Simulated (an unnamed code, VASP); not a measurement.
**TiS2 in two plane-wave programs**

Wanted: the spread between two codes on one cell, functional and k mesh. Of the first pair: The cell is taken from a series of runs on this material, whose earlier steps may have relaxed, scaled, displaced or heated it; both programs get it as it stands.

Method: plane waves, with VASP 6.6.1 beside it; PBEsol with D3(BJ), in the unnamed code.

## Step 1: The structure

Symmetry: P-3m1, No. 164, trigonal system. The conventional cell has a = 3.298 Å, b = 3.298 Å, c = 5.345 Å, α = 90.00°, β = 90.00°, γ = 120.00°. Nearest to S lie 3 Ti at 2.38 Å. Ti has 6 S at 2.38 Å nearest. Farther neighbours and most contacts between anions are not listed.

## Step 2: unnamed code: relaxation of cell and atoms, PBEsol with D3(BJ)

The unnamed code runs on its PAW soft_1 files.

The relaxed volume is the usual yardstick between codes: in a stiff, nearly cubic crystal its relative difference is about their pressure difference at one cell divided by the bulk modulus.

input.yaml

```yaml
crystal:
  lattice:
    - [3.2976587802, 0.0, 0.0]
    - [-1.6488293901, 2.8558562767, 0.0]
    - [0.0, 0.0, 5.3449399713]
  atoms:
    - { symbol: S, position: [0.3333333333, 0.6666666667, 0.2685321793] }
    - { symbol: S, position: [0.6666666667, 0.3333333333, 0.7314678207] }
    - { symbol: Ti, position: [0.0, 0.0, 0.0] }
kpoints:
  mp_grid: { grid: [15, 15, 8] }
hamiltonian:
  xc: pbesol
  dispersion: d3bj
  pseudopotentials: { kind: paw, paw: { folder: soft_1 }, xc_functional: pbe }
scf:
  occupations: { method: gaussian, width: 0.1 }
output:
  forces: true
  stress: true
  eigenvalues: true
relax:
  adjacent_minimum: "off"
  f_tol: 0.005
  max_steps: 80
  cell: { stress_tol: 0.05 }
```

Started as:

```sh
$ dft run input.yaml --threads 4 --pin off --max-ram 10240MiB --backend cpu --events-out ev --progress --plain --runs-dir out
```

Numbers of over 12 decimals in the logs are rounded to 6 here.

Output:

```text
Engine: dft, aarch64-unknown-linux-gnu
Pseudopotentials: kind: paw
Pseudopotential: S, paw, valence charge 6, recommended cutoff 420 eV (normal), soft_1/S.paw
Pseudopotential: Ti, paw, valence charge 12, recommended cutoff 420 eV (normal), soft_1/Ti.paw
Functional definition: PBEsol
  exchange = pbesol_x
  correlation = pbesol_c
Crystal: 3 atoms, lattice volume = 50.337 Å³
Basis set: ecut = 420 eV, 989 PW (Γ), exchange–correlation on 48×48×72 points (8 copies of the dense FFT grid, shifted against one another)
Bands: 16, of which v1, the nominal top of the filled ones, is band 12 counted from 1 (11 counted from 0)
Symmetry: 12 space group operations
Space group: P-3m1 (ITA 164), of the structure as read, at distance tolerance 3.7e-5 Å
k-points: 192 of 1800
Non-local potential: S, projectors of the file, l = 0: 2, l = 1: 2, l = 2: 1
Non-local potential: Ti, projectors of the file, l = 0: 3, l = 1: 2, l = 2: 3, l = 3: 1
PAW form: soft (Blöchl's): semilocal exchange-correlation on the pseudo side does not see the compensation charge
PAW frozen core: S, regenerated for the run's functional, and the local potential with it (the file was generated under x = pbe(κ = 0.804, μ = 0.219515), c = pbe(β = 0.066725))
PAW frozen core: Ti, regenerated for the run's functional, and the local potential with it (the file was generated under x = pbe(κ = 0.804, μ = 0.219515), c = pbe(β = 0.066725))
PAW one-centre angular grid: S, 110 points (default); XC on 64 Gauss nodes
PAW one-centre angular grid: Ti, 590 points (default); XC on 64 Gauss nodes
Initial density: superposition of atomic densities (chi_scale 0.1, normalization cell, long waves kept (reshape's long-wave potential 0.04 eV rms))
Initial wavefunctions: pseudopotential atomic-orbital guess
Functional: x = pbesol(κ = 0.804, μ = 0.123457), c = pbesol(β = 0.046)
SCF iter   1: F=—  HF=-4251.089375 eV  |F-HF|=—  |Δ(HF+E_count)|=         —  Δρ=1.07e-1  dr2=1.80e1  ethr=3.10e-3  ⟨swp⟩=5.9  Hψ=17319  notcnv=0
preconditioner: auto → Kerker (q_TF=auto, 2.411 Å⁻¹)  [metal: Δε(μ)=0.002 eV  Ē_g=6.748 eV  σ=0.100 eV  W_gap=0.01  n_scr=10 (ndim 8)  ℏωp=20.9 eV  f_vac=0.000  D(μ)=1.25/eV (n_scr^D=2)]
SCF iter   2: F=—  HF=-4249.677243 eV  |F-HF|=—  |Δ(HF+E_count)|=    1.41e0  Δρ=5.63e-2  dr2=5.96e0  ethr=3.10e-3  ⟨swp⟩=2.9  Hψ=5815  notcnv=0  defer=1
SCF iter   3: F=—  HF=-4248.877531 eV  |F-HF|=—  |Δ(HF+E_count)|=   8.00e-1  Δρ=1.08e-2  dr2=1.79e-1  ethr=3.10e-3  ⟨swp⟩=3.2  Hψ=5482  notcnv=0  defer=1
SCF iter   4: F=—  HF=-4248.848696 eV  |F-HF|=—  |Δ(HF+E_count)|=   2.88e-2  Δρ=3.77e-3  dr2=8.87e-3  ethr=7.45e-4  ⟨swp⟩=2.2  Hψ=5284  notcnv=0  defer=1
SCF iter   5: F=—  HF=-4248.847741 eV  |F-HF|=—  |Δ(HF+E_count)|=   9.55e-4  Δρ=1.56e-3  dr2=1.66e-3  ethr=3.70e-5  ⟨swp⟩=2.1  Hψ=5057  notcnv=0  defer=1
SCF iter   6: F=—  HF=-4248.847853 eV  |F-HF|=—  |Δ(HF+E_count)|=   1.12e-4  Δρ=3.63e-4  dr2=1.04e-4  ethr=6.92e-6  ⟨swp⟩=2.4  Hψ=4920  notcnv=0  defer=1
SCF iter   7: F=—  HF=-4248.847861 eV  |F-HF|=—  |Δ(HF+E_count)|=   8.22e-6  Δρ=6.53e-5  dr2=2.86e-6  ethr=4.32e-7  ⟨swp⟩=2.1  Hψ=4188  notcnv=0  defer=1
SCF iter   8: F=—  HF=-4248.847860 eV  |F-HF|=—  |Δ(HF+E_count)|=   8.91e-7  Δρ=1.78e-5  dr2=1.77e-7  ethr=1.19e-8  ⟨swp⟩=2.3  Hψ=5060  notcnv=0  defer=1
SCF iter   9: F=-4248.847861 eV  HF=-4248.847861 eV  |F-HF|=1.67e-8  |Δ(HF+E_count)|=   9.34e-8  Δρ=6.12e-6  dr2=2.43e-8  ethr=4.17e-10  ⟨swp⟩=6.4  Hψ=14402  notcnv=0
SCF 1 converged in 9 iterations: F = -4248.847861 eV  dr2 = 2.43e-8
  greatest PAW one-centre occupation: 0.998 electrons in one spin orbital (limit 2), on the Ti atom at site 2 (counted from 0), in its partial waves of l = 0
relax step   1: F+E_penalty+E_count = -4248.84786055 eV  Δ(F+E_penalty+E_count) = +0.000e0 eV  max|allowed force component| = 1.641e-3 eV/Å  Δτ_max = 0.0000 Å  P = -0.003 GPa  Ω = 50.337 Å³  (9 SCF iters, dr2 threshold 1.00e-7 eV, accepted)
Initial density: handed on by an earlier stage of this run
Initial wavefunctions: pseudopotential atomic-orbital guess (no wavefunctions were taken with the density)
iter 1 solved again at ethr=7.83e-7 eV; its pass at ethr=3.10e-3 eV (dr2=1.88e-4 eV) is discarded
SCF iter   1: F=—  HF=-4248.847863 eV  |F-HF|=—  |Δ(HF+E_count)|=         —  Δρ=7.53e-6  dr2=3.44e-8  ethr=7.83e-7  ⟨swp⟩=3.7  Hψ=26221  notcnv=0
eigensolver tolerance schedule: the retry pair's looser diagonalisation over-reported the residual by 5457.38 of it (diagonalisation noise at an unbounded share of the residual, at the tolerance the schedule requests for it); recorded, not acted on — ethr = c·dr2/N_el stays at c = 1.0e-1
preconditioner: auto → Kerker (q_TF=auto, 2.411 Å⁻¹)  [metal: Δε(μ)=0.017 eV  Ē_g=7.441 eV  σ=0.100 eV  W_gap=0.09  n_scr=10 (ndim 8)  ℏωp=20.9 eV  f_vac=0.000  D(μ)=0.57/eV (n_scr^D=2)]
SCF iter   2: F=—  HF=-4248.847861 eV  |F-HF|=—  |Δ(HF+E_count)|=   2.42e-6  Δρ=3.20e-6  dr2=7.26e-9  ethr=1.43e-10  ⟨swp⟩=3.8  Hψ=7248  notcnv=0
SCF iter   3: F=—  HF=-4248.847861 eV  |F-HF|=—  |Δ(HF+E_count)|=  3.55e-11  Δρ=1.44e-6  dr2=1.31e-9  ethr=3.02e-11  ⟨swp⟩=1.3  Hψ=3132  notcnv=0
SCF iter   4: F=—  HF=-4248.847861 eV  |F-HF|=—  |Δ(HF+E_count)|=  1.65e-10  Δρ=2.96e-7  dr2=7.00e-11  ethr=5.48e-12  ⟨swp⟩=2.4  Hψ=4022  notcnv=0
iter 5 did not close the SCF: its close was put off for the readings that it lacked (scf_convergence_deferred on its scf_iter line)
SCF iter   5: F=-4248.847861 eV  HF=-4248.847861 eV  |F-HF|=0.00e0  |Δ(HF+E_count)|=  1.91e-11  Δρ=6.07e-8  dr2=2.77e-12  ethr=1.00e-12  ⟨swp⟩=1.3  Hψ=3159  notcnv=0
SCF iter   6: F=-4248.847861 eV  HF=-4248.847861 eV  |F-HF|=9.09e-13  |Δ(HF+E_count)|=  9.09e-13  Δρ=1.87e-8  dr2=2.46e-13  ethr=1.00e-12  ⟨swp⟩=5.3  Hψ=14026  notcnv=0
SCF 2 converged in 6 iterations: F = -4248.847861 eV  dr2 = 2.46e-13
relax step   2: F+E_penalty+E_count = -4248.84786057 eV  Δ(F+E_penalty+E_count) = -1.470e-8 eV  max|allowed force component| = 1.650e-3 eV/Å  Δτ_max = 0.0000 Å  P = -0.003 GPa  Ω = 50.337 Å³  stress off target by 1.38e-2 GPa  SCF on the basis re-selected at this cell (its energy is not comparable with the rows above)  (6 SCF iters)
basis re-selected at this cell: Δ(F+E_penalty+E_count) = -1.470e-8 eV, ΔP = +0.000 GPa vs the last step (what re-selecting the basis moved, of the pressure what is left beyond the Pulay correction that the steps carried, after the strain that the cell walked since its last selection, with what the two solves' SCF thresholds leave and, on support functions, any second-order correction that the steps lacked; it is no m [...]
SCF converged after 6 iterations
Free energy (F): -4248.847861 eV
Harris-Foulkes:  -4248.847861 eV  (|F-HF|=9.09e-13)
Internal energy: -4248.845000 eV  (E = F + TS)
E sigma→0 (E₀):  -4248.846430 eV
Entropy (-TS):   -0.002860 eV (-0.953 meV/atom)
Fermi energy:    9.567785 eV
--- Per-component energies (eV) ---
  E_band       = -172.082412
  E_kinetic    = 493.310846
  E_local      = -1442.773947  (includes V_loc(G=0)·N_el)
  E_nonlocal   = 130.438956
  E_hartree    = 575.345465
  E_xc         = -292.971543
  E_vxc        = -312.432106  (∫ρ·V_xc dr)
  E_paw        = -2200.921657  (= ΣΔE_a)
  E_vpaw       = -191.317010  (= ΣTr[D̂ρ^β])
  E_aug_tail   = -0.000076  (compensation charges beyond the density's cutoff)
  E_ewald      = -1510.394688
  E_disp       = -1.141639  (pairwise vdW)
  E_core_change = 0.263283  (= ΣΔE_core)
  E_smearing   = -0.002860  (= −TS)
  E_closure    = -0.000000  (closes the sum)
  Σ components = -4248.847861   (vs F -4248.847861, Δ=0.00e0)
--- Forces (eV/Å), atoms counted from 1 ---
  atom   1  S      0.00000000    -0.00000000     0.00165013
  atom   2  S      0.00000000     0.00000000    -0.00165013
  atom   3  Ti    -0.00000000     0.00000000     0.00000000
  max |Σ_I F_I| component: 4.63e-18 eV/Å
--- Stress (GPa, compression-positive) ---
        0.002882       0.000000       0.000000
        0.000000       0.002882       0.000000
        0.000000       0.000000      -0.013761
  P = ⅓ Tr σ = -0.0027 GPa (-0.027 kbar)
--- Band table (eV; the first three rows and the last of 192) ---
  k-point 0: bands = [... 8 lower, 6.8242, 9.9223, 9.9223, 10.0591, 10.2107, 10.2107, 10.4199, 13.1136]
  k-point 1: bands = [... 8 lower, 6.8380, 9.3997, 9.8579, 9.8579, 10.2067, 10.2067, 10.8264, 13.2085]
  k-point 2: bands = [... 8 lower, 6.8724, 8.4099, 9.7149, 9.7149, 10.1921, 10.1921, 11.1397, 13.4361]
  k-point 191: bands = [... 8 lower, 5.6678, 5.9179, 7.3553, 7.3553, 11.0802, 11.1337, 11.1337, 13.8501]
--- Relaxed structure (1 steps of the walk, 1 accepted, 1 SCFs on fresh bases) ---
  F+E_penalty+E_count = -4248.84786057 eV   max|allowed force component| = 1.650e-3 eV/Å   (the final SCF, on the basis selected at the relaxed cell)
  cell:  # Å, volume = 50.3367 Å³
    - [3.297659, 0.0, 0.0]
    - [-1.648829, 2.855856, 0.0]
    - [0.0, 0.0, 5.3449399713]
  atoms:
    - { symbol: S, position: [0.333333, 0.666667, 0.2685321793] }
    - { symbol: S, position: [0.666667, 0.333333, 0.7314678207] }
    - { symbol: Ti, position: [0.0, 0.0, 0.0] }
```

Wall time 5.6 s (4 threads of Arm Neoverse V1, shared host); peak memory 0.45 GiB.

## Step 3: VASP: relaxation of cell and atoms, PBEsol with D3(BJ)

The same cell, functional, mesh and smearing now go to VASP, with its own data sets.

Lines of VASP's logs that name or quote its potential files are left out.

INCAR

```
SYSTEM = TiS2
PREC = Accurate
ENCUT = 500
EDIFF = 1E-07
NELM = 120
ISMEAR = 0
SIGMA = 0.1
LREAL = .FALSE.
ALGO = Normal
GGA = PS
IVDW = 12
NBANDS = 18
LASPH = .TRUE.
LORBIT = 11
LWAVE = .FALSE.
LCHARG = .FALSE.
ISIF = 3
IBRION = 2
NSW = 80
EDIFFG = -0.005
GGA_COMPAT = .FALSE.
NELMIN = 4
KPAR = 2
```

POSCAR

```
TiS2
1.0
    3.2976590000      0.0000000000      0.0000000000
   -1.6488290000      2.8558560000      0.0000000000
    0.0000000000      0.0000000000      5.3449400000
S Ti
2 1
Direct
    0.3333332323      0.6666666667      0.2685321070
    0.6666664645      0.3333333333      0.7314678930
    0.0000000000      0.0000000000      0.0000000000
```

KPOINTS

```
Automatic mesh
0
Gamma
15 15 8
0 0 0
```

Potentials, in the order of the species: S and Ti_sv (PBE family, release 64).

Started as:

```sh
$ mpirun -np 2 vasp_std
```

Output:

```text
[banner, memory and clock lines left out]
running    2 mpi-ranks, on    1 nodes
 distrk:  each k-point on    1 cores,    2 groups
 distr:  one band on    1 cores,    1 groups

 POSCAR found type information on POSCAR S Ti
 POSCAR found :  2 types and       3 ions
|                                                                             |
|               ----> ADVICE to this user running VASP <----                  |
|                                                                             |
|     You enforced a specific xc type in the INCAR file but a different       |
|     [... a line on the potential file left out ...]
|     I HOPE YOU KNOW WHAT YOU ARE DOING!                                     |
|                                                                             |

 LDA part: xc-table for (Slater+PW92), standard interpolation
 POSCAR, INCAR and KPOINTS ok, starting setup
 FFT: planning ... GRIDC
 FFT: planning ... GRID_SOFT
 FFT: planning ... GRID
 WAVECAR not read
 entering main loop
       N       E                     dE             d eps       ncg     rms          rms(c)
DAV:   1     0.206040205809E+03    0.20604E+03   -0.11571E+04  6920   0.133E+03
DAV:   2    -0.332837600508E+01   -0.20937E+03   -0.20361E+03  7210   0.353E+02
DAV:   3    -0.235759962061E+02   -0.20248E+02   -0.19620E+02  9882   0.102E+02
DAV:   4    -0.243292003196E+02   -0.75320E+00   -0.75176E+00  9156   0.185E+01
DAV:   5    -0.243540135964E+02   -0.24813E-01   -0.24807E-01 10204   0.316E+00    0.158E+01
DAV:   6    -0.220985367603E+02    0.22555E+01   -0.28078E+01  8472   0.459E+01    0.101E+01
DAV:   7    -0.213200084460E+02    0.77853E+00   -0.14191E+01  8872   0.285E+01    0.599E+00
DAV:   8    -0.211257383044E+02    0.19427E+00   -0.23522E+00  8306   0.129E+01    0.224E+00
DAV:   9    -0.210913022615E+02    0.34436E-01   -0.28869E-01  8592   0.453E+00    0.644E-01
DAV:  10    -0.210918046188E+02   -0.50236E-03   -0.14300E-02  8042   0.101E+00    0.271E-01
DAV:  11    -0.210924270880E+02   -0.62247E-03   -0.46318E-03  9946   0.509E-01    0.259E-01
DAV:  12    -0.210917375089E+02    0.68958E-03   -0.20827E-03  9340   0.338E-01    0.874E-02
DAV:  13    -0.210917007079E+02    0.36801E-04   -0.29238E-04  8800   0.131E-01    0.248E-02
DAV:  14    -0.210916977445E+02    0.29633E-05   -0.27315E-05  7644   0.339E-02    0.764E-03
DAV:  15    -0.210916976714E+02    0.73127E-07   -0.13401E-06  9872   0.800E-03    0.239E-03
DAV:  16    -0.210916977057E+02   -0.34242E-07   -0.24911E-07  5966   0.477E-03
   1 F= -.22233026E+02 E0= -.22231595E+02  d E =-.222330E+02
 curvature:   0.00 expect dE= 0.000E+00 dE for cont linesearch  0.000E+00
 trial: gam= 0.00000 g(F)=  0.639E-05 g(S)=  0.158E-04 ort = 0.000E+00 (trialstep = 0.100E+01)
 search vector abs. value=  0.222E-04
 bond charge predicted
       N       E                     dE             d eps       ncg     rms          rms(c)
DAV:   1    -0.210924163400E+02   -0.71867E-03   -0.23351E-03  7348   0.591E-01    0.823E-02
DAV:   2    -0.210924115825E+02    0.47575E-05   -0.13342E-03  8278   0.323E-01    0.567E-02
DAV:   3    -0.210923428163E+02    0.68766E-04   -0.47593E-04  8612   0.157E-01    0.207E-02
DAV:   4    -0.210923375905E+02    0.52258E-05   -0.35425E-05  9384   0.525E-02    0.729E-03
DAV:   5    -0.210923376860E+02   -0.95498E-07   -0.29015E-06  8598   0.117E-02    0.486E-03
DAV:   6    -0.210923375182E+02    0.16786E-06   -0.13595E-06 10688   0.728E-03    0.167E-03
DAV:   7    -0.210923375752E+02   -0.56974E-07   -0.22061E-07  5878   0.279E-03
   2 F= -.22233029E+02 E0= -.22231596E+02  d E =-.246706E-05
 trial-energy change:   -0.000002  1 .order   -0.000004   -0.000022    0.000014
 step:   0.5469(harm=  0.6106)  dis= 0.00021  next Energy=   -22.233032 (dE=-0.583E-05)
 bond charge predicted
       N       E                     dE             d eps       ncg     rms          rms(c)
DAV:   1    -0.210920679920E+02    0.26953E-03   -0.47971E-04  7268   0.268E-01    0.374E-02
DAV:   2    -0.210920669085E+02    0.10835E-05   -0.27216E-04  8228   0.146E-01    0.257E-02
DAV:   3    -0.210920524592E+02    0.14449E-04   -0.97986E-05  8592   0.711E-02    0.948E-03
DAV:   4    -0.210920513240E+02    0.11352E-05   -0.74229E-06  9342   0.241E-02    0.329E-03
DAV:   5    -0.210920516514E+02   -0.32733E-06   -0.60330E-07  8436   0.536E-03    0.220E-03
DAV:   6    -0.210920520590E+02   -0.40764E-06   -0.25504E-07  7386   0.328E-03    0.694E-04
DAV:   7    -0.210920520447E+02    0.14300E-07   -0.55953E-08  3878   0.157E-03
   3 F= -.22233032E+02 E0= -.22231600E+02  d E =-.555748E-05
 curvature:  -0.30 expect dE=-0.176E-05 dE for cont linesearch -0.104E-07
 trial: gam= 0.22717 g(F)=  0.527E-07 g(S)=  0.588E-05 ort = 0.881E-06 (trialstep = 0.909E+00)
 search vector abs. value=  0.748E-05
 reached required accuracy - stopping structural energy minimisation
```

OUTCAR, selected parts (step 3):

```text
ion  position               nearest neighbor table
   1  0.333  0.667  0.269-   3 2.38   3 2.38   3 2.38
   2  0.667  0.333  0.731-   3 2.38   3 2.38   3 2.38
   3  0.000  0.000  0.000-   2 2.38   1 2.38   1 2.38   2 2.38   1 2.38   2 2.38

  LATTYP: Found a hexagonal cell.
 ALAT       =     3.2976590000
 C/A-ratio  =     1.6208285939

 Subroutine GETGRP returns: Found 12 space group operations
 (whereof 12 operations were pure point group operations)

The static configuration has the point symmetry D_3d.

 Found    192 irreducible k-points:

   k-points           NKPTS =    192   k-points in BZ     NKDIM =    192   number of bands    NBANDS=     18

   dimension x,y,z NGX =    24 NGY =   24 NGZ =   40
   dimension x,y,z NGXF=    48 NGYF=   48 NGZF=   80

   ENCUT  =  500.0 eV  36.75 Ry    6.06 a.u.   6.01  6.01  9.75*2*pi/ulx,y,z

   NELECT =      24.0000    total number of electrons

 k-points in reciprocal lattice and weights: Automatic mesh
   0.00000000  0.00000000  0.00000000       0.001
   0.06666667 -0.00000000  0.00000000       0.003
   0.13333333 -0.00000000  0.00000000       0.003
   0.20000000 -0.00000000  0.00000000       0.003
   0.26666667 -0.00000000  0.00000000       0.003
   0.33333333 -0.00000000  0.00000000       0.003
   0.40000000 -0.00000000  0.00000000       0.003
   0.46666667 -0.00000000  0.00000000       0.003
   0.06666667  0.06666667  0.00000000       0.003
[...]
0.33333333  0.26666667  0.50000000       0.007
   0.33333333  0.33333333  0.50000000       0.001

 Edisp (eV)   -1.14069

 average (electrostatic) potential at core
       1 -84.4146       2 -84.4146       3 -74.2301

 E-fermi :   6.8890

 k-point     1 :       0.0000    0.0000    0.0000
  band No.  band energies     occupation
    ...
      5      -7.4873      2.00000
      6      -5.2215      2.00000
      7       0.7544      2.00000
      8       4.1564      2.00000
      9       4.1564      2.00000
     10       7.2475      0.00000
     11       7.2475      0.00000
     12       7.3744      0.00000
     13       7.5331      0.00000
     14       7.5331      0.00000
    ...

 k-point     2 :       0.0667   -0.0000    0.0000
  band No.  band energies     occupation
    ...
      7       0.8286      2.00000
      8       4.0439      2.00000
      9       4.1764      2.00000
     10       6.6358      1.99966
     11       6.8623      1.29364
     12       7.3068      0.00000
     13       7.6274      0.00000
     14       7.8797      0.00000
     15       7.9453      0.00000
     16      10.3681      0.00000
    ...

 k-point     3 :       0.1333   -0.0000    0.0000
  band No.  band energies     occupation
    ...
      7       1.0464      2.00000
      8       3.7597      2.00000
      9       4.2291      2.00000
     10       5.6560      2.00000
     11       6.3818      2.00000
     12       7.0282      0.04890
     13       7.5506      0.00000
     14       8.2337      0.00000
     15       8.2338      0.00000
     16      10.3964      0.00000
    ...

 Edisp (eV)   -1.14098

  Total      -0.01347    -0.01347     0.00161    -0.00000     0.00000     0.00000
  in kB      -0.42872    -0.42872     0.05108    -0.00000     0.00000     0.00000
  external pressure =       -0.27 kB  Pullay stress =        0.00 kB

  energy-cutoff  :      500.00
  volume of cell :       50.35
      direct lattice vectors                 reciprocal lattice vectors
     3.297693030  0.000000000  0.000000000     0.303242294  0.175076996  0.000000000
    -1.648846015  2.855885471 -0.000000000    -0.000000000  0.350154098  0.000000000
     0.000000000 -0.000000000  5.346413300    -0.000000000  0.000000000  0.187041282

 POSITION                                       TOTAL-FORCE (eV/Angst)
 -----------------------------------------------------------------------------------
      0.00000      1.90392      1.43590        -0.000000      0.000000      0.000739
      1.64885      0.95196      3.91051         0.000000     -0.000000     -0.000739
      0.00000     -0.00000      0.00000        -0.000000     -0.000000      0.000000
 -----------------------------------------------------------------------------------
    total drift:                                0.000482     -0.000000     -0.000000

  FREE ENERGIE OF THE ION-ELECTRON SYSTEM (eV)
  ---------------------------------------------------
  free  energy   TOTEN  =       -22.2330316043 eV

  energy  without entropy=      -22.2301674924  energy(sigma->0) =      -22.23159955

 reached required accuracy - stopping structural energy minimisation

 total charge
# of ion       s       p       d       tot
------------------------------------------
    1        1.354   2.358   0.000   3.711
    2        1.354   2.358   0.000   3.711
    3        2.198   6.217   1.895  10.310
--------------------------------------------------
tot          4.905  10.932   1.895  17.733

[... 3 further parts left out ...]
```

CONTCAR:

```
TiS2
   1.00000000000000
     3.2976930302979253    0.0000000000059580    0.0000000000000000
    -1.6488460151386433    2.8558854710850650   -0.0000000000000000
     0.0000000000000000   -0.0000000000000000    5.3464133004930536
  S               Ti
     2     1
Direct
     0.3333332322999993    0.6666666667000030    0.2685723069194073
     0.6666664644999969    0.3333333332999970    0.7314276930805927
     0.0000000000000000    0.0000000000000000    0.0000000000000000
```

This run has no spin polarisation, so a moment on Ti, if there is one, isn't seen.

(Continued in part 2 of 2.)

[Lines on the potential files, build, host, timing and source positions are cut from VASP's logs without a mark.]

[Logs are printed without paths, hosts, clocks, repeated set-up lines and the standing remarks that a program may print on its own settings, such as how far it seeks lower states.]

[Hosts, paths, dates, database ids (printed as entryN), source tags and the programs' standing remarks are cut or masked in the printed files.]

[VASP runs that did not converge can be left out without a line of their own.]
